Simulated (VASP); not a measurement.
# GaCuSe2: convergence with the k-mesh and smearing, part 2 of 4

A convergence test on GaCuSe2: the k-mesh and smearing. The series runs use PBEsol. The start is a cell from a database of measured crystal structures.

VASP 6.6.1; PBEsol; plane waves and PAW (Ga_d, Cu, Se).

Still holding for the runs below: Spin-orbit coupling is off here; it would split degenerate levels, and it lifts a valence top of Se p states by about 0.1 eV.

So far. Step 4 (K-mesh: 4 4 4): Against the run before the energy moves by -4.53 meV an atom and the pressure by -0.03 GPa, after 15 cycles in 18 s.

## 5. K-mesh: 5 5 5

File INCAR:

```
SYSTEM = GaCuSe2
PREC = Accurate
ENCUT = 400
EDIFF = 1E-06
NELM = 100
ISMEAR = -1
SIGMA = 0.05
LREAL = .FALSE.
ALGO = Normal
GGA = PS
NBANDS = 44
LASPH = .TRUE.
LORBIT = 11
LWAVE = .FALSE.
LCHARG = .FALSE.
KPAR = 8
ISIF = 2
```

File POSCAR:

```
GaCuSe2
1.0
   -2.8095500000      2.8095500000      5.5130000000
    2.8095500000     -2.8095500000      5.5130000000
    2.8095500000      2.8095500000     -5.5130000000
Ga Cu Se
2 2 4
Direct
    0.5000000000      0.5000000000      0.0000000000
    0.2500000000      0.7500000000      0.5000000000
    0.0000000000      0.0000000000      0.0000000000
    0.7500000000      0.2500000000      0.5000000000
    0.3750000000      0.3756200000      0.5006200000
    0.6243800000      0.1250000000      0.9993800000
    0.8750000000      0.8743800000      0.4993800000
    0.1256200000      0.6250000000      0.0006200000
```

File KPOINTS:

```
Automatic mesh
0
Gamma
5 5 5
0 0 0
```

PAW data sets: Ga_d, Cu and Se (PBE family, release 64).

Run with:

```console
> mpirun -np 8 vasp_std
```

What it wrote:

```text
[... set-up lines as in an earlier step ...]
 entering main loop
       N       E                     dE             d eps       ncg     rms          rms(c)
DAV:   1     0.643187339662E+03    0.64319E+03   -0.27086E+04  1624   0.184E+03
DAV:   2     0.776365162285E+02   -0.56555E+03   -0.54813E+03  1636   0.493E+02
DAV:   3    -0.280488749288E+02   -0.10569E+03   -0.10276E+03  1948   0.192E+02
DAV:   4    -0.359900884510E+02   -0.79412E+01   -0.78348E+01  2240   0.516E+01
[...]
DAV:  13    -0.343585470808E+02   -0.16166E-04   -0.10957E-04  2304   0.119E-01    0.162E-02
DAV:  14    -0.343585457865E+02    0.12944E-05   -0.55867E-05  1984   0.141E-01    0.687E-03
DAV:  15    -0.343585450749E+02    0.71159E-06   -0.84815E-06  1652   0.542E-02
   1 F= -.34358545E+02 E0= -.34358060E+02  d E =-.969226E-03
```

Elapsed: 21 s, on 8 MPI ranks of Intel Xeon 6975P-C (Granite Rapids), shared host; peak memory 2.9 GiB.

From OUTCAR (step 5):

```text
  Total       -0.8956610     -0.8956610     -0.6448185      0.0000000     -0.0000000      0.0000000
  in kB       -8.2439004     -8.2439004     -5.9350794      0.0000000     -0.0000000      0.0000000
  external PRESSURE =      -7.4742934 kB  Pullay stress =       0.0000000 kB

 POSITION                                       TOTAL-FORCE (eV/Angst)
 -----------------------------------------------------------------------------------
      0.00000      0.00000      5.51300        -0.000000     -0.000000     -0.000000
      2.80955     -0.00000      2.75650        -0.000000     -0.000000      0.000000
      0.00000      0.00000      0.00000        -0.000000      0.000000     -0.000000
     -0.00000      2.80955      2.75650        -0.000000     -0.000000     -0.000000
      1.40826      1.40478      1.37825        -0.411687     -0.000000      0.000000
      1.40477      4.21084     -1.37825        -0.000000      0.411687     -0.000000
      1.40129      1.40477      6.89125         0.411687     -0.000000     -0.000000
      1.40478     -1.40129      4.13475        -0.000000     -0.411687      0.000000
 -----------------------------------------------------------------------------------
    total drift:                               -0.000006     -0.000006     -0.000008

  FREE ENERGIE OF THE ION-ELECTRON SYSTEM (eV)
  ---------------------------------------------------
  free  energy   TOTEN  =       -34.3585450749 eV

  energy  without entropy=      -34.3575758493  energy(sigma->0) =      -34.35806046

[... 1 part as in an earlier step ...]

[... 2 further parts left out ...]
[key lines of the parts left out:]
E-fermi :   3.9888
```

Against the run before the energy moves by -0.92 meV an atom and the pressure by +0.03 GPa, after 15 cycles in 21 s.

## 6. K-mesh: 7 7 7

INCAR is that of step 5.

POSCAR is that of step 5.

File KPOINTS:

```
Automatic mesh
0
Gamma
7 7 7
0 0 0
```

Run with:

```console
> mpirun -np 8 vasp_std
```

What it wrote:

```text
[... set-up lines as in an earlier step ...]
 entering main loop
       N       E                     dE             d eps       ncg     rms          rms(c)
DAV:   1     0.647214685817E+03    0.64721E+03   -0.27033E+04  3576   0.183E+03
DAV:   2     0.770161255182E+02   -0.57020E+03   -0.55294E+03  3612   0.490E+02
DAV:   3    -0.281559604915E+02   -0.10517E+03   -0.10219E+03  4364   0.191E+02
DAV:   4    -0.359447031783E+02   -0.77887E+01   -0.76850E+01  4880   0.516E+01
[...]
DAV:  14    -0.343613672825E+02    0.19221E-05   -0.71536E-05  4512   0.159E-01    0.843E-03
DAV:  15    -0.343613661476E+02    0.11349E-05   -0.10954E-05  4024   0.594E-02    0.170E-03
DAV:  16    -0.343613662474E+02   -0.99773E-07   -0.90900E-07  2304   0.835E-03
   1 F= -.34361366E+02 E0= -.34361110E+02  d E =-.512769E-03
```

Run time: 35 s. Hardware: 8 MPI ranks; peak memory 3.5 GiB; 3.7 min of CPU time.

OUTCAR, selected parts (step 6):

```text
  Total       -0.8868450     -0.8868450     -0.6337943      0.0000000      0.0000000      0.0000000
  in kB       -8.1627558     -8.1627558     -5.8336096      0.0000000      0.0000000      0.0000000
  external PRESSURE =      -7.3863737 kB  Pullay stress =       0.0000000 kB

 POSITION                                       TOTAL-FORCE (eV/Angst)
 -----------------------------------------------------------------------------------
      0.00000      0.00000      5.51300        -0.000000      0.000000     -0.000000
      2.80955     -0.00000      2.75650        -0.000000     -0.000000      0.000000
      0.00000      0.00000      0.00000        -0.000000     -0.000000     -0.000000
     -0.00000      2.80955      2.75650        -0.000000     -0.000000      0.000000
      1.40826      1.40478      1.37825        -0.413173     -0.000000      0.000000
      1.40477      4.21084     -1.37825        -0.000000      0.413173      0.000000
      1.40129      1.40477      6.89125         0.413173     -0.000000      0.000000
      1.40478     -1.40129      4.13475        -0.000000     -0.413173      0.000000
 -----------------------------------------------------------------------------------
    total drift:                               -0.000006     -0.000006     -0.000008

  FREE ENERGIE OF THE ION-ELECTRON SYSTEM (eV)
  ---------------------------------------------------
  free  energy   TOTEN  =       -34.3613662474 eV

  energy  without entropy=      -34.3608534779  energy(sigma->0) =      -34.36110986

[... 1 part as in an earlier step ...]

[... 2 further parts left out ...]
[key lines of the parts left out:]
E-fermi :   4.0062
```

Against the run before the energy moves by -0.38 meV an atom and the pressure by +0.01 GPa, after 16 cycles in 35 s.

## 7. K-mesh: 8 8 8

INCAR is that of step 6.

POSCAR is that of step 6.

File KPOINTS:

```
Automatic mesh
0
Gamma
8 8 8
0 0 0
```

Run with:

```console
> mpirun -np 8 vasp_std
```

What it wrote:

```text
[... set-up lines as in an earlier step ...]
 entering main loop
       N       E                     dE             d eps       ncg     rms          rms(c)
DAV:   1     0.649463314734E+03    0.64946E+03   -0.26942E+04  5248   0.183E+03
DAV:   2     0.781119281924E+02   -0.57135E+03   -0.55410E+03  5328   0.495E+02
DAV:   3    -0.280106043596E+02   -0.10612E+03   -0.10262E+03  6452   0.191E+02
DAV:   4    -0.359626094093E+02   -0.79520E+01   -0.78520E+01  7260   0.516E+01
[...]
DAV:  14    -0.343616124389E+02    0.14099E-05   -0.64731E-05  6640   0.151E-01    0.805E-03
DAV:  15    -0.343616113938E+02    0.10452E-05   -0.10072E-05  5744   0.576E-02    0.156E-03
DAV:  16    -0.343616115139E+02   -0.12008E-06   -0.98569E-07  3488   0.737E-03
   1 F= -.34361612E+02 E0= -.34361409E+02  d E =-.404195E-03
```

Run time: 51 s. Hardware: 8 MPI ranks; peak memory 4 GiB.

OUTCAR, selected parts (step 7):

```text
  Total       -0.8880259     -0.8880259     -0.6349852      0.0000000      0.0000000      0.0000000
  in kB       -8.1736248     -8.1736248     -5.8445711      0.0000000      0.0000000      0.0000000
  external PRESSURE =      -7.3972736 kB  Pullay stress =       0.0000000 kB

 POSITION                                       TOTAL-FORCE (eV/Angst)
 -----------------------------------------------------------------------------------
      0.00000      0.00000      5.51300        -0.000000      0.000000      0.000000
      2.80955     -0.00000      2.75650        -0.000000     -0.000000      0.000000
      0.00000      0.00000      0.00000        -0.000000      0.000000      0.000000
     -0.00000      2.80955      2.75650        -0.000000     -0.000000     -0.000000
      1.40826      1.40478      1.37825        -0.413425      0.000000      0.000000
      1.40477      4.21084     -1.37825        -0.000000      0.413425      0.000000
      1.40129      1.40477      6.89125         0.413425     -0.000000      0.000000
      1.40478     -1.40129      4.13475        -0.000000     -0.413425      0.000000
 -----------------------------------------------------------------------------------
    total drift:                               -0.000006     -0.000006     -0.000008

  FREE ENERGIE OF THE ION-ELECTRON SYSTEM (eV)
  ---------------------------------------------------
  free  energy   TOTEN  =       -34.3616115139 eV

  energy  without entropy=      -34.3612073189  energy(sigma->0) =      -34.36140942

[... 1 part as in an earlier step ...]

[... 2 further parts left out ...]
[key lines of the parts left out:]
E-fermi :   4.0153
```

Against the run before the energy moves by -0.04 meV an atom while the pressure stays within 0.01 GPa, after 16 cycles in 51 s.

## 8. K-mesh: 10 10 10

INCAR is that of step 7.

POSCAR is that of step 7.

File KPOINTS:

```
Automatic mesh
0
Gamma
10 10 10
0 0 0
```

Run with:

```console
> mpirun -np 8 vasp_std
```

What it wrote:

```text
[... set-up lines as in an earlier step ...]
 entering main loop
       N       E                     dE             d eps       ncg     rms          rms(c)
DAV:   1     0.650857431526E+03    0.65086E+03   -0.26971E+04  9120   0.183E+03
DAV:   2     0.781896186421E+02   -0.57267E+03   -0.55507E+03  9208   0.497E+02
DAV:   3    -0.282043334766E+02   -0.10639E+03   -0.10337E+03 11196   0.193E+02
DAV:   4    -0.359453642110E+02   -0.77410E+01   -0.76427E+01 12352   0.515E+01
[...]
DAV:  14    -0.343618068297E+02    0.24005E-05   -0.72060E-05 11468   0.160E-01    0.807E-03
DAV:  15    -0.343618058566E+02    0.97312E-06   -0.10617E-05 10356   0.570E-02    0.181E-03
DAV:  16    -0.343618059503E+02   -0.93688E-07   -0.92048E-07  5944   0.862E-03
   1 F= -.34361806E+02 E0= -.34361670E+02  d E =-.272167E-03
```

It took 82 s on 8 MPI ranks; peak memory 5.2 GiB.

OUTCAR, selected parts (step 8):

```text
  Total       -0.8863346     -0.8863346     -0.6329272      0.0000000      0.0000000      0.0000000
  in kB       -8.1580577     -8.1580577     -5.8256295      0.0000000      0.0000000      0.0000000
  external PRESSURE =      -7.3805816 kB  Pullay stress =       0.0000000 kB

 POSITION                                       TOTAL-FORCE (eV/Angst)
 -----------------------------------------------------------------------------------
      0.00000      0.00000      5.51300         0.000000     -0.000000      0.000000
      2.80955     -0.00000      2.75650         0.000000     -0.000000      0.000000
      0.00000      0.00000      0.00000         0.000000     -0.000000     -0.000000
     -0.00000      2.80955      2.75650         0.000000     -0.000000     -0.000000
      1.40826      1.40478      1.37825        -0.413508     -0.000000      0.000000
      1.40477      4.21084     -1.37825         0.000000      0.413508     -0.000000
      1.40129      1.40477      6.89125         0.413508     -0.000000     -0.000000
      1.40478     -1.40129      4.13475         0.000000     -0.413508      0.000000
 -----------------------------------------------------------------------------------
    total drift:                               -0.000006     -0.000006     -0.000008

  FREE ENERGIE OF THE ION-ELECTRON SYSTEM (eV)
  ---------------------------------------------------
  free  energy   TOTEN  =       -34.3618059503 eV

  energy  without entropy=      -34.3615337832  energy(sigma->0) =      -34.36166987

[... 1 part as in an earlier step ...]

[... 2 further parts left out ...]
[key lines of the parts left out:]
E-fermi :   4.0324
```

Against the run before the energy moves by -0.03 meV an atom while the pressure stays within 0.01 GPa, after 16 cycles in 82 s.

## 9. The k-mesh series as a table

This step: convergence of PBEsol results with the mesh; plane waves and PAW (VASP 6.6.1).

No new run; the numbers come from the runs before.

Differences are taken from the run with 10 10 10. Results of the series, by row:

```tsv
setting	status	energy less the reference (meV/atom)	pressure (GPa)	largest force difference (meV/Å)	gap (eV)	SCF cycles	wall time (s)
2 2 2	converged	34.43	-0.5969	47.98	0.1767	15	4.6
3 3 3	converged	5.906	-0.7432	18.95	0.1775	15	6.8
4 4 4	converged	1.374	-0.773	6.245	0.1798	15	17.6
5 5 5	converged	0.4512	-0.7474	1.821	0.1807	15	21
7 7 7	converged	0.07	-0.7386	0.335	0.1812	16	35
8 8 8	converged	0.03256	-0.7397	0.083	0.1812	16	51
10 10 10	converged	0	-0.7381	0	0.1812	16	82
```

## 10. Smearing: ISMEAR = -1, SIGMA = 0.01

This step: PBEsol; plane waves and PAW (Ga_d, Cu, Se) (VASP 6.6.1).

With a gap, smearing should do nothing until its tail reaches across the gap.

INCAR: that of step 8 with these lines changed.

```diff
@@ -6,3 +6,3 @@
 ISMEAR = -1
-SIGMA = 0.05
+SIGMA = 0.01
 LREAL = .FALSE.
```

POSCAR is that of step 8.

File KPOINTS:

```
Automatic mesh
0
Gamma
6 6 6
0 0 0
```

Run with:

```console
> mpirun -np 8 vasp_std
```

What it wrote:

```text
[... set-up lines as in an earlier step ...]
 entering main loop
       N       E                     dE             d eps       ncg     rms          rms(c)
DAV:   1     0.653150743881E+03    0.65315E+03   -0.26969E+04  2696   0.185E+03
DAV:   2     0.792611714512E+02   -0.57389E+03   -0.55607E+03  2704   0.496E+02
DAV:   3    -0.280542913542E+02   -0.10732E+03   -0.10394E+03  3288   0.192E+02
DAV:   4    -0.359718770567E+02   -0.79176E+01   -0.78244E+01  3688   0.519E+01
DAV:   5    -0.362144221959E+02   -0.24255E+00   -0.24184E+00  3720   0.987E+00    0.127E+01
DAV:   6    -0.365211748221E+02   -0.30675E+00   -0.39346E+01  3700   0.948E+01    0.966E+00
DAV:   7    -0.342833419475E+02    0.22378E+01   -0.88985E+00  3424   0.697E+01    0.376E+00
DAV:   8    -0.344807118227E+02   -0.19737E+00   -0.42813E+00  4028   0.250E+01    0.311E+00
DAV:   9    -0.343577891151E+02    0.12292E+00   -0.10604E+00  3808   0.166E+01    0.444E-01
DAV:  10    -0.343603617159E+02   -0.25726E-02   -0.57666E-02  3840   0.372E+00    0.258E-01
DAV:  11    -0.343604292239E+02   -0.67508E-04   -0.12288E-02  3872   0.174E+00    0.967E-02
DAV:  12    -0.343604368584E+02   -0.76345E-05   -0.15013E-03  3916   0.565E-01    0.107E-02
DAV:  13    -0.343604521068E+02   -0.15248E-04   -0.10533E-04  3892   0.109E-01    0.165E-02
DAV:  14    -0.343604504221E+02    0.16847E-05   -0.56072E-05  3400   0.141E-01    0.629E-03
DAV:  15    -0.343604499344E+02    0.48772E-06   -0.85457E-06  2924   0.528E-02
   1 F= -.34360450E+02 E0= -.34360450E+02  d E =-.224809E-06
```

The job ended after 32 s (8 MPI ranks; peak memory 3.2 GiB).

From OUTCAR (step 10):

```text
   k-points           NKPTS =     30   k-points in BZ     NKDIM =     30   number of bands    NBANDS=     44

   NELECT =      72.0000    total number of electrons

 E-fermi :   3.9765

 k-point     1 :       0.0000    0.0000    0.0000
  band No.  band energies     occupation
    ...
     32       2.2143      2.00000
     33       2.3185      2.00000
     34       3.7589      2.00000
     35       3.7589      2.00000
     36       3.8863      1.99976
     37       4.0666      0.00024
     38       5.7015      0.00000
     39       6.1212      0.00000
     40       7.8450      0.00000
     41       7.8450      0.00000
    ...

  Total       -0.8961697     -0.8961697     -0.6432395      0.0000000     -0.0000000      0.0000000
  in kB       -8.2485826     -8.2485826     -5.9205465      0.0000000     -0.0000000      0.0000000
  external PRESSURE =      -7.4725705 kB  Pullay stress =       0.0000000 kB

 POSITION                                       TOTAL-FORCE (eV/Angst)
 -----------------------------------------------------------------------------------
      0.00000      0.00000      5.51300         0.000000      0.000000      0.000000
      2.80955     -0.00000      2.75650         0.000000      0.000000      0.000000
      0.00000      0.00000      0.00000         0.000000      0.000000     -0.000000
     -0.00000      2.80955      2.75650         0.000000      0.000000      0.000000
      1.40826      1.40478      1.37825        -0.411994      0.000000     -0.000000
      1.40477      4.21084     -1.37825         0.000000      0.411994      0.000000
      1.40129      1.40477      6.89125         0.411994      0.000000      0.000000
      1.40478     -1.40129      4.13475         0.000000     -0.411994     -0.000000
 -----------------------------------------------------------------------------------
    total drift:                               -0.000006     -0.000006     -0.000008

  FREE ENERGIE OF THE ION-ELECTRON SYSTEM (eV)
  ---------------------------------------------------
  free  energy   TOTEN  =       -34.3604499344 eV

  energy  without entropy=      -34.3604497096  energy(sigma->0) =      -34.36044982

[... 7 parts as in an earlier step ...]

[... 9 further parts left out ...]
```

This step gave:

* SCF cycles: 15
* irreducible k-points: 30
* Fermi energy: 3.977 eV
* pressure: -0.7473 GPa
* gap on the k-mesh: 0.1803 eV
* least direct gap on the k-mesh: 0.1803 eV

The series starts at -4.2951 eV an atom and -0.75 GPa, after 15 cycles in 32 s. The entropy term T·S comes to 0.00 meV an atom in size.

## 11. Smearing: ISMEAR = -1, SIGMA = 0.05

INCAR: that of step 10 with these lines changed.

```diff
@@ -6,3 +6,3 @@
 ISMEAR = -1
-SIGMA = 0.01
+SIGMA = 0.05
 LREAL = .FALSE.
```

POSCAR is that of step 10.

KPOINTS is that of step 10.

Run with:

```console
> mpirun -np 8 vasp_std
```

What it wrote:

```text
[... set-up lines as in an earlier step ...]
 entering main loop
       N       E                     dE             d eps       ncg     rms          rms(c)
DAV:   1     0.653144958852E+03    0.65314E+03   -0.26969E+04  2696   0.185E+03
DAV:   2     0.792516476760E+02   -0.57389E+03   -0.55612E+03  2704   0.496E+02
DAV:   3    -0.280543193129E+02   -0.10731E+03   -0.10398E+03  3288   0.192E+02
DAV:   4    -0.359725183653E+02   -0.79182E+01   -0.78244E+01  3688   0.519E+01
[...]
DAV:  14    -0.343606483980E+02    0.22922E-05   -0.65682E-05  3384   0.153E-01    0.745E-03
DAV:  15    -0.343606476086E+02    0.78941E-06   -0.10632E-05  3000   0.584E-02    0.153E-03
DAV:  16    -0.343606477399E+02   -0.13130E-06   -0.10767E-06  1760   0.669E-03
   1 F= -.34360648E+02 E0= -.34360308E+02  d E =-.679693E-03
```

Wall time 36 s (8 MPI ranks); peak memory 3.3 GiB; 3.7 min of CPU time.

OUTCAR, selected parts (step 11):

```text
  Total       -0.9057742     -0.9057742     -0.6536539      0.0000000     -0.0000000      0.0000000
  in kB       -8.3369852     -8.3369852     -6.0164031      0.0000000     -0.0000000      0.0000000
  external PRESSURE =      -7.5634578 kB  Pullay stress =       0.0000000 kB

 POSITION                                       TOTAL-FORCE (eV/Angst)
 -----------------------------------------------------------------------------------
      0.00000      0.00000      5.51300         0.000000     -0.000000      0.000000
      2.80955     -0.00000      2.75650         0.000000      0.000000     -0.000000
      0.00000      0.00000      0.00000         0.000000      0.000000     -0.000000
     -0.00000      2.80955      2.75650         0.000000      0.000000     -0.000000
      1.40826      1.40478      1.37825        -0.412957      0.000000     -0.000000
      1.40477      4.21084     -1.37825         0.000000      0.412957     -0.000000
      1.40129      1.40477      6.89125         0.412957     -0.000000     -0.000000
      1.40478     -1.40129      4.13475         0.000000     -0.412957     -0.000000
 -----------------------------------------------------------------------------------
    total drift:                               -0.000006     -0.000006     -0.000008

  FREE ENERGIE OF THE ION-ELECTRON SYSTEM (eV)
  ---------------------------------------------------
  free  energy   TOTEN  =       -34.3606477399 eV

  energy  without entropy=      -34.3599680467  energy(sigma->0) =      -34.36030789

[... 2 parts as in an earlier step ...]

[... 1 further part left out ...]
[key lines of the parts left out:]
E-fermi :   3.9970
```

Against the run before the energy at zero width moves by +0.02 meV an atom and the pressure by -0.01 GPa, after 16 cycles in 36 s. The entropy term T·S comes to 0.08 meV an atom in size.

(Part 2 of 4 ends here.)

[Lines on the potential files, build, host, timing and source positions are cut from VASP's logs without a mark.]

[Logs are printed without paths, hosts, clocks, repeated set-up lines and the standing remarks that a program may print on its own settings, such as how far it seeks lower states.]

[Hosts, paths, dates, database ids (printed as entryN), source tags and the programs' standing remarks are cut or masked in the printed files.]

[A measured line is paired with the nearest computed mode of its activity, which favours agreement.]

[In band tables of VASP the shares of atoms and orbitals are scaled to a sum of 1 inside the atoms' spheres.]
